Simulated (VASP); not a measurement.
# SrHfO3: excitons from the Bethe-Salpeter equation

Aim: the optical spectrum of SrHfO3 with the electron-hole interaction. The cell has space group Pm-3m. The start is a cell from a database of measured crystal structures.

Program: VASP 6.6.1. Level of theory: LDA; plane waves and PAW (Hf_pv, Sr_sv, O), in the first sound run; inputs show where later runs differ. Results are calculated unless marked as measured.

## 1. The structure

The structure is cubic, space group Pm-3m (No. 221). The conventional cell has a = 4.114 Å, b = 4.114 Å, c = 4.114 Å, α = 90.00°, β = 90.00°, γ = 90.00°. Hf has 6 O at 2.06 Å nearest. Nearest to Sr lie 12 O at 2.91 Å. O has 2 Hf at 2.06 Å and 4 Sr at 2.91 Å nearest. Farther neighbours and most contacts between anions are not listed.

Structure file:

```
Hf Sr O
1.0
     4.11380    0.00000    0.00000
     0.00000    4.11380    0.00000
     0.00000    0.00000    4.11380
Hf Sr O
1 1 3
Direct
  0.00000 0.00000 0.00000
  0.50000 0.50000 0.50000
  0.50000 0.00000 0.00000
  0.00000 0.50000 0.00000
  0.00000 0.00000 0.50000
```

## 2. Relaxation

The atoms are relaxed first inside the given cell, which is kept (ISIF = 2), since band edges depend on the positions.

INCAR

```
SYSTEM = SrHfO3
PREC = Accurate
ENCUT = 520
EDIFF = 1E-06
NELM = 100
ISMEAR = 0
SIGMA = 0.05
LREAL = .FALSE.
ALGO = Normal
GGA = CA
NBANDS = 25
LASPH = .TRUE.
LWAVE = .FALSE.
LCHARG = .FALSE.
KPAR = 8
IBRION = 2
NSW = 60
ISIF = 2
EDIFFG = -0.01
```

POSCAR

```
SrHfO3
1.0
    4.1138000000      0.0000000000      0.0000000000
    0.0000000000      4.1138000000      0.0000000000
    0.0000000000      0.0000000000      4.1138000000
Hf Sr O
1 1 3
Direct
    0.0000000000      0.0000000000      0.0000000000
    0.5000000000      0.5000000000      0.5000000000
    0.5000000000      0.0000000000      0.0000000000
    0.0000000000      0.5000000000      0.0000000000
    0.0000000000      0.0000000000      0.5000000000
```

KPOINTS

```
Automatic mesh
0
Gamma
5 5 5
0 0 0
```

Potentials, in the order of the species: Hf_pv, Sr_sv and O (PBE family, release 64).

Run with:

```console
> mpirun -np 8 vasp_std
```

What it wrote:

```text
[banner, memory and clock lines left out]
running    8 mpi-ranks, on    1 nodes
 distrk:  each k-point on    1 cores,    8 groups
 distr:  one band on    1 cores,    1 groups

 POSCAR found type information on POSCAR HfSrO
 POSCAR found :  3 types and       5 ions
|                                                                             |
|           W    W    AA    RRRRR   N    N  II  N    N   GGGG   !!!           |
|           W    W   A  A   R    R  NN   N  II  NN   N  G    G  !!!           |
|           W    W  A    A  R    R  N N  N  II  N N  N  G       !!!           |
|           W WW W  AAAAAA  RRRRR   N  N N  II  N  N N  G  GGG   !            |
|           WW  WW  A    A  R   R   N   NN  II  N   NN  G    G                |
|           W    W  A    A  R    R  N    N  II  N    N   GGGG   !!!           |
|                                                                             |
|     For optimal performance we recommend to set                             |
|       NCORE = 2 up to number-of-cores-per-socket                            |
|     NCORE specifies how many cores store one orbital (NPAR=cpu/NCORE).      |
|     This setting can greatly improve the performance of VASP for DFT.       |
|     The default, NCORE=1 might be grossly inefficient on modern             |
|     multi-core architectures or massively parallel machines. Do your        |
|     Unfortunately you need to use the default for GW and RPA                |
|     calculations (for HF NCORE is supported but not extensively tested      |
|     yet).                                                                   |
|                                                                             |

|                                                                             |
|               ----> ADVICE to this user running VASP <----                  |
|                                                                             |
|     You enforced a specific xc type in the INCAR file but a different       |
|     [... a line on the potential file left out ...]
|     I HOPE YOU KNOW WHAT YOU ARE DOING!                                     |
|                                                                             |

 LDA part: xc-table for (Slater(with rela. corr.)+CA(PZ))
 , standard interpolation
 POSCAR, INCAR and KPOINTS ok, starting setup
 FFT: planning ... GRIDC
 FFT: planning ... GRID_SOFT
 FFT: planning ... GRID
 WAVECAR not read
 entering main loop
       N       E                     dE             d eps       ncg     rms          rms(c)
DAV:   1     0.219513593255E+03    0.21951E+03   -0.21109E+04   500   0.147E+03
DAV:   2    -0.409121600547E+02   -0.26043E+03   -0.25583E+03   633   0.351E+02
DAV:   3    -0.533535605459E+02   -0.12441E+02   -0.12398E+02   751   0.719E+01
DAV:   4    -0.536245248600E+02   -0.27096E+00   -0.27066E+00   741   0.755E+00
DAV:   5    -0.536273263406E+02   -0.28015E-02   -0.28014E-02   685   0.674E-01    0.670E+01
DAV:   6    -0.476047667722E+02    0.60226E+01   -0.32522E+01   575   0.316E+01    0.573E+01
DAV:   7    -0.473723919528E+02    0.23237E+00   -0.20713E+00   633   0.916E+00    0.328E+01
DAV:   8    -0.473059257700E+02    0.66466E-01   -0.21069E-01   704   0.389E+00    0.475E+00
DAV:   9    -0.472984789552E+02    0.74468E-02   -0.51286E-02   633   0.146E+00    0.198E+00
DAV:  10    -0.472979307143E+02    0.54824E-03   -0.61960E-03   645   0.497E-01    0.198E-01
DAV:  11    -0.472979091069E+02    0.21607E-04   -0.58267E-04   597   0.158E-01    0.225E-01
DAV:  12    -0.472978953516E+02    0.13755E-04   -0.10780E-04   740   0.741E-02    0.795E-02
DAV:  13    -0.472978963022E+02   -0.95057E-06   -0.12138E-05   627   0.202E-02    0.246E-02
DAV:  14    -0.472978962524E+02    0.49790E-07   -0.22957E-06   545   0.113E-02
   1 F= -.47297896E+02 E0= -.47297896E+02  d E =-.472979E+02
 curvature:   0.00 expect dE= 0.000E+00 dE for cont linesearch  0.000E+00
 trial: gam= 0.00000 g(F)=  0.000E+00 g(S)=  0.000E+00 ort = 0.000E+00 (trialstep = 0.100E+01)
 search vector abs. value=  0.100E-09
 reached required accuracy - stopping structural energy minimisation
```

Wall time 8.2 s (8 MPI ranks of AMD EPYC 7R43, shared host); peak memory 1.1 GiB.

Lines that name or quote the potential files are left out of all logs, and their timing lines are given in words.

OUTCAR, selected parts (step 2):

```text
ion  position               nearest neighbor table
   1  0.000  0.000  0.000-   3 2.06   4 2.06   5 2.06   5 2.06   4 2.06   3 2.06   2 3.56   2 3.56
                             2 3.56   2 3.56   2 3.56   2 3.56   2 3.56   2 3.56
   2  0.500  0.500  0.500-   3 2.91   4 2.91   5 2.91   3 2.91   4 2.91   3 2.91   5 2.91   3 2.91
                             4 2.91   5 2.91   4 2.91   5 2.91   1 3.56   1 3.56   1 3.56   1 3.56
   3  0.500  0.000  0.000-   1 2.06   1 2.06   2 2.91   2 2.91   2 2.91   2 2.91
   4  0.000  0.500  0.000-   1 2.06   1 2.06   2 2.91   2 2.91   2 2.91   2 2.91
   5  0.000  0.000  0.500-   1 2.06   1 2.06   2 2.91   2 2.91   2 2.91   2 2.91

  LATTYP: Found a simple cubic cell.
 ALAT       =     4.1138000000

 Subroutine GETGRP returns: Found 48 space group operations
 (whereof 48 operations were pure point group operations)

The static configuration has the point symmetry O_h .

 Found     10 irreducible k-points:

   k-points           NKPTS =     10   k-points in BZ     NKDIM =     10   number of bands    NBANDS=     25

   dimension x,y,z NGX =    32 NGY =   32 NGZ =   32
   dimension x,y,z NGXF=    64 NGYF=   64 NGZF=   64

   ENCUT  =  520.0 eV  38.22 Ry    6.18 a.u.   7.65  7.65  7.65*2*pi/ulx,y,z

   NELECT =      38.0000    total number of electrons

 k-points in reciprocal lattice and weights: Automatic mesh
   0.00000000  0.00000000  0.00000000       0.008
   0.20000000  0.00000000  0.00000000       0.048
   0.40000000  0.00000000  0.00000000       0.048
   0.20000000  0.20000000  0.00000000       0.096
   0.40000000  0.20000000  0.00000000       0.192
   0.40000000  0.40000000  0.00000000       0.096
   0.20000000  0.20000000  0.20000000       0.064
   0.40000000  0.20000000  0.20000000       0.192
   0.40000000  0.40000000  0.20000000       0.192
   0.40000000  0.40000000  0.40000000       0.064

 average (electrostatic) potential at core
       1 -37.4866       2 -36.7003       3 -70.7504       4 -70.7504       5 -70.7504

 E-fermi :   2.2538

 k-point     1 :       0.0000    0.0000    0.0000
  band No.  band energies     occupation
    ...
     15       1.0482      2.00000
     16       1.0482      2.00000
     17       1.7746      2.00000
     18       1.7746      2.00000
     19       1.7746      2.00000
     20       5.6582      0.00000
     21       5.6582      0.00000
     22       5.6582      0.00000
     23       6.5457      0.00000
     24       6.9382      0.00000
    ...

 k-point     2 :       0.2000    0.0000    0.0000
  band No.  band energies     occupation
    ...
     15       0.6754      2.00000
     16       0.7356      2.00000
     17       0.7824      2.00000
     18       1.6730      2.00000
     19       1.6730      2.00000
     20       5.8255      0.00000
     21       6.5686      0.00000
     22       6.5686      0.00000
     23       7.2991      0.00000
     24       7.5036      0.00000
    ...

 k-point     3 :       0.4000    0.0000    0.0000
  band No.  band energies     occupation
    ...
     15       0.1343      2.00000
     16       0.1343      2.00000
     17       0.4134      2.00000
     18       1.5884      2.00000
     19       1.5884      2.00000
     20       6.1621      0.00000
     21       8.1814      0.00000
     22       8.1815      0.00000
     23       8.2540      0.00000
     24       8.4298      0.00000
    ...

  Total       -2.7522996     -2.7522996     -2.7522996     -0.0000000     -0.0000000      0.0000000
  in kB      -63.3398119    -63.3398119    -63.3398119     -0.0000000     -0.0000000      0.0000000
  external PRESSURE =     -63.3398119 kB  Pullay stress =       0.0000000 kB

  energy-cutoff  :      520.00
  volume of cell :       69.62
      direct lattice vectors                 reciprocal lattice vectors
     4.113800000  0.000000000  0.000000000     0.243084253  0.000000000  0.000000000
     0.000000000  4.113800000  0.000000000     0.000000000  0.243084253  0.000000000
     0.000000000  0.000000000  4.113800000     0.000000000  0.000000000  0.243084253

 POSITION                                       TOTAL-FORCE (eV/Angst)
 -----------------------------------------------------------------------------------
      0.00000      0.00000      0.00000         0.000000      0.000000      0.000000
      2.05690      2.05690      2.05690         0.000000      0.000000      0.000000
      2.05690      0.00000      0.00000         0.000000      0.000000      0.000000
      0.00000      2.05690      0.00000         0.000000      0.000000      0.000000
      0.00000      0.00000      2.05690         0.000000      0.000000      0.000000
 -----------------------------------------------------------------------------------
    total drift:                                0.000000      0.000000     -0.000000

  FREE ENERGIE OF THE ION-ELECTRON SYSTEM (eV)
  ---------------------------------------------------
  free  energy   TOTEN  =       -47.2978962524 eV

  energy  without entropy=      -47.2978962524  energy(sigma->0) =      -47.29789625

 reached required accuracy - stopping structural energy minimisation

[... 3 further parts left out ...]
```

CONTCAR:

```
SrHfO3
   1.00000000000000
     4.1138000000000003    0.0000000000000000    0.0000000000000000
     0.0000000000000000    4.1138000000000003    0.0000000000000000
     0.0000000000000000    0.0000000000000000    4.1138000000000003
  Hf              Sr              O
     1     1     3
Direct
     0.0000000000000000    0.0000000000000000    0.0000000000000000
     0.5000000000000000    0.5000000000000000    0.5000000000000000
     0.5000000000000000    0.0000000000000000    0.0000000000000000
     0.0000000000000000    0.5000000000000000    0.0000000000000000
     0.0000000000000000    0.0000000000000000    0.5000000000000000
```

Harder data sets than Hf_pv exist (the GW ones), and pressures, volumes and forces can shift noticeably with them. The PAW data sets were made with PBE, though LDA sets exist; this is a small mismatch. The run keeps the 48 symmetry operations of its start, so it cannot find a distortion of lower symmetry.

The forces vanish from the start, and no atom moves.

Numbers from this step:

```yaml
free_energy_toten: -47.30 eV
fermi_energy: 2.254 eV
pressure: -6.334 GPa
```

The forces stay under 1e-4 eV/Å.

(Part 1 of 5 ends here.)

[Lines on the potential files, build, host, timing and source positions are cut from VASP's logs without a mark.]

[Logs are printed without paths, hosts, clocks, repeated set-up lines and the standing remarks that a program may print on its own settings, such as how far it seeks lower states.]

[Hosts, paths, dates, database ids (printed as entryN), source tags and the programs' standing remarks are cut or masked in the printed files.]

[Pressures printed for these runs are not shown converged in the cutoff: they can be off by several GPa and have the wrong sign.]

[In band tables of VASP the shares of atoms and orbitals are scaled to a sum of 1 inside the atoms' spheres.]
